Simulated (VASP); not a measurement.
# BaTaO3 (Pm-3m) in VASP: single point with PBEsol+D3(BJ)

Aim: the single point of BaTaO3 with PBEsol+D3(BJ).

All numbers are computed with VASP 6.6.1; they aren't measurements. Logs are shortened: lines on timing, memory, paths and dates and some standing lists are left out, and cuts for length are marked.

**1. Starting point**

It takes space group Pm-3m (No. 221, cubic). Conventional cell: a = 4.131 Å, b = 4.131 Å, c = 4.131 Å, α = 90.00°, β = 90.00°, γ = 90.00°. Ba (site symmetry m-3m) has 12 O at 2.92 Å as nearest neighbours. Around Ta (site symmetry m-3m) lie 6 O at 2.07 Å. Around O (site symmetry 4/mmm) lie 2 Ta at 2.07 Å.

The cell comes from a database or a generator and needn't be the stable form of this composition.

**2. Single point, PBEsol+D3(BJ)**

File INCAR:

```
SYSTEM = BaTaO3
ALGO = Normal ; EDIFF = 1E-6
ENCUT = 520 ; GGA = PS
ISIF = 2 ; ISMEAR = 1
IVDW = 12 ; LASPH = .True.
LCHARG = .False. ; LREAL = .False.
LWAVE = .False. ; NBANDS = 28
NELM = 80 ; PREC = Accurate
SIGMA = 0.15
```

File KPOINTS:

```
k-points
0
Gamma
  5 5 5
  0 0 0
```

File POSCAR:

```
BaTaO3
1.0
    4.1308460000      0.0000000000      0.0000000000
    0.0000000000      4.1308460000      0.0000000000
    0.0000000000      0.0000000000      4.1308460000
Ba Ta O
1 1 3
Direct
    0.0000000000      0.0000000000      0.0000000000
    0.5000000000      0.5000000000      0.5000000000
    0.0000000000      0.5000000000      0.5000000000
    0.5000000000      0.0000000000      0.5000000000
    0.5000000000      0.5000000000      0.0000000000
```

Potentials or basis: VASP PAW PBE potentials, release 64 (Ba_sv, Ta_pv, O).

The run is started by

```bash
$ cat potpaw_PBE.64/Ba_sv/POTCAR potpaw_PBE.64/Ta_pv/POTCAR potpaw_PBE.64/O/POTCAR > POTCAR
$ mpirun -np 1 vasp_std > vasp.out
```

OUTCAR:

```text
SYSTEM = BaTaO3
   EDIFF = 1E-6
   ENCUT = 520
   GGA = PS
   ISIF = 2
   ISMEAR = 1
   IVDW = 12
   LASPH = .True.
   LREAL = .False.
   NELM = 80
   PREC = Accurate
 IVDW          = 12

 ion  position               nearest neighbor table
   1  0.000  0.000  0.000-   3 2.92   4 2.92   5 2.92   3 2.92   4 2.92   3 2.92   5 2.92   3 2.92
                             4 2.92   5 2.92   4 2.92   5 2.92   2 3.58   2 3.58   2 3.58   2 3.58
   2  0.500  0.500  0.500-   3 2.07   4 2.07   5 2.07   5 2.07   4 2.07   3 2.07   1 3.58   1 3.58
                             1 3.58   1 3.58   1 3.58   1 3.58   1 3.58   1 3.58
   3  0.000  0.500  0.500-   2 2.07   2 2.07   1 2.92   1 2.92   1 2.92   1 2.92
   4  0.500  0.000  0.500-   2 2.07   2 2.07   1 2.92   1 2.92   1 2.92   1 2.92
   5  0.500  0.500  0.000-   2 2.07   2 2.07   1 2.92   1 2.92   1 2.92   1 2.92

  LATTYP: Found a simple cubic cell.
 ALAT       =     4.1308460000

  Lattice vectors:

 A1 = (   4.1308460000,   0.0000000000,   0.0000000000)
 A2 = (   0.0000000000,   4.1308460000,   0.0000000000)
 A3 = (   0.0000000000,   0.0000000000,   4.1308460000)

Analysis of symmetry for initial positions (statically):
=====================================================================
 Subroutine PRICEL returns:
 Original cell was already a primitive cell.

 Routine SETGRP: Setting up the symmetry group for a
 simple cubic supercell.

 Subroutine GETGRP returns: Found 48 space group operations
 (whereof 48 operations were pure point group operations)
 out of a pool of 48 trial point group operations.

The static configuration has the point symmetry O_h .

Analysis of symmetry for dynamics (positions and initial velocities):
=====================================================================
 Subroutine PRICEL returns:
 Original cell was already a primitive cell.

 Routine SETGRP: Setting up the symmetry group for a
 simple cubic supercell.

 Subroutine GETGRP returns: Found 48 space group operations
 (whereof 48 operations were pure point group operations)
 out of a pool of 48 trial point group operations.

The dynamic configuration has the point symmetry O_h .

 Subroutine INISYM returns: Found 48 space group operations
 (whereof 48 operations are pure point group operations),
 and found     1 'primitive' translations

----------------------------------------------------------------------------------------

                                     Primitive cell

  volume of cell :      70.4883

[... 75 lines left out ...]
   LSORBIT =      F    spin-orbit coupling
   LASPH  =      T    aspherical Exc in radial PAW
   ENCUT  =  520.0 eV  38.22 Ry    6.18 a.u.   7.68  7.68  7.68*2*pi/ulx,y,z
   NELM   =     80;   NELMIN=  2; NELMDL= -5     # of ELM steps
   EDIFF  = 0.1E-05   stopping-criterion for ELM
   LREAL  =      F    real-space projection
[... 7 lines left out ...]
   TEBEG  =    0.0;   TEEND  =   0.0 temperature during run
   PSTRESS=    0.0 pullay stress
   NELECT =      39.0000    total number of electrons
   NUPDOWN=      -1.0000    fix difference up-down
   EMIN   =  10.00;   EMAX   =-10.00  energy-range for DOS
   EFERMI =   0.00;   METHOD = LEGACY
   ISMEAR =     1;   SIGMA  =   0.15  broadening in eV -4-tet -1-fermi 0-gaus
   EFERMI_NEDOS =   21; number of points for ismear=-14 and -15
   IALGO  =     38    algorithm
   IMIX   =      4    mixing-type and parameters
     AMIX     =   0.40;   BMIX     =  1.00
     AMIX_MAG =   1.60;   BMIX_MAG =  1.00
  volume/ion in A,a.u.               =      14.10        95.14
  Fermi-wavevector in a.u.,A,eV,Ry     =   1.343973  2.539742 24.575723  1.806265
  Thomas-Fermi vector in A             =   2.472004
   LORBIT       =      0    0 simple, 1 ext, 2 COOP (PROOUT), +10 PAW based schemes
   GGA     = PS    functional components
   LHFCALC =     F    Hartree Fock is set to
   AEXX    =    0.0000 exact exchange contribution
   IVDW    =    12    specifies the selected vdW correction
   LEPSILON=     F    determine dielectric tensor
   LRPA    =     F    only Hartree local field effects (RPA)
 non-spin polarized calculation
 Methfessel and Paxton  Order N= 1 SIGMA  =   0.15
  energy-cutoff  :      520.00
  volume of cell :       70.49
 maximum number of plane-waves:      1912
 NGX is ok and might be reduce to    32
   NGX = 15   NGY = 15   NGZ = 15

 number of electron      39.0000022 magnetization

 Free energy of the ion-electron system (eV)
  ---------------------------------------------------
  ext. energy  EPLUGINS =         0.00000000
  ---------------------------------------------------
  free energy    TOTEN  =       -44.94531357 eV

  energy without entropy =      -44.94130344  energy(sigma->0) =      -44.94397686

 E-fermi :   6.0644     XC(G=0): -11.3381

 val. band max:        6.0626254971   @ k =   0.4000   0.2000   0.0000
 cond. band min:       6.2808173476   @ k =   0.2000   0.2000   0.0000
 fundamental gap:      0.2181918505
 Fermi energy:         6.0643631095

 k-point     1 :       0.0000    0.0000    0.0000
  band No.  band energies     occupation
      1     -30.3606      2.00000
      2     -30.3606      2.00000
      3     -30.3606      2.00000
      4     -22.5675      2.00000
      5     -14.5450      2.00000
      6     -13.9473      2.00000
[... 299 lines left out ...]
     27      11.5681      0.00000
     28      13.6343      0.00000

------------------------ aborting loop because EDIFF is reached ----------------------------------------

 Edisp (eV)   -1.31250

 E8    (eV) :    -0.9300

  FORCE on cell =-STRESS in cart. coord.  units (eV):
  Direction    XX          YY          ZZ          XY          YZ          ZX
  --------------------------------------------------------------------------------------
  -------------------------------------------------------------------------------------
  Total      -4.01687    -4.01687    -4.01687    -0.00000     0.00000     0.00000
  in kB     -91.30218   -91.30218   -91.30218    -0.00000     0.00000     0.00000
  external pressure =      -91.30 kB  Pullay stress =        0.00 kB

 VOLUME and BASIS-vectors are now :
 -----------------------------------------------------------------------------
  energy-cutoff  :      520.00
  volume of cell :       70.49
      direct lattice vectors                 reciprocal lattice vectors
     4.130846000  0.000000000  0.000000000     0.242081162  0.000000000  0.000000000
     0.000000000  4.130846000  0.000000000     0.000000000  0.242081162  0.000000000
     0.000000000  0.000000000  4.130846000     0.000000000  0.000000000  0.242081162

 POSITION                                       TOTAL-FORCE (eV/Angst)
 -----------------------------------------------------------------------------------
      0.00000      0.00000      0.00000         0.000000      0.000000      0.000000
      2.06542      2.06542      2.06542         0.000000      0.000000      0.000000
      0.00000      2.06542      2.06542         0.000000      0.000000      0.000000
      2.06542      0.00000      2.06542         0.000000      0.000000      0.000000
      2.06542      2.06542      0.00000         0.000000      0.000000      0.000000
 -----------------------------------------------------------------------------------
    total drift:                                0.000000     -0.000000     -0.000000

  FREE ENERGIE OF THE ION-ELECTRON SYSTEM (eV)
  ---------------------------------------------------
  free  energy   TOTEN  =       -46.2578087917 eV

  energy  without entropy=      -46.2537986649  energy(sigma->0) =      -46.25647208
```

It took 19 s on 1 thread of AMD EPYC 9R45 (Zen 5), shared host; peak memory 0.16 GiB.

Results:

```yaml
Free_energy: -46.2578 eV
Pressure: -9.1 GPa
Band_gap_on_the_k_mesh: none (metal or under the smearing width)
Dispersion_energy_per_atom: -0.263 eV
```

Levels at points of the mesh, in eV from the Fermi level:
```
           k point  band 17  band 18  band 19  band 20  band 21  band 22
(0.00, 0.00, 0.00)    -4.10    -4.10    -4.10    -1.18    -1.18    -1.18
```

Caveat: three body term missing; the PAW data sets were made with another functional, which shifts forces and pressure a little; an odd number of electrons without spin polarisation forces a metal; a magnetic or distorted state may lie lower; pairwise dispersion overbinds metals, which lowers pressure and volume.
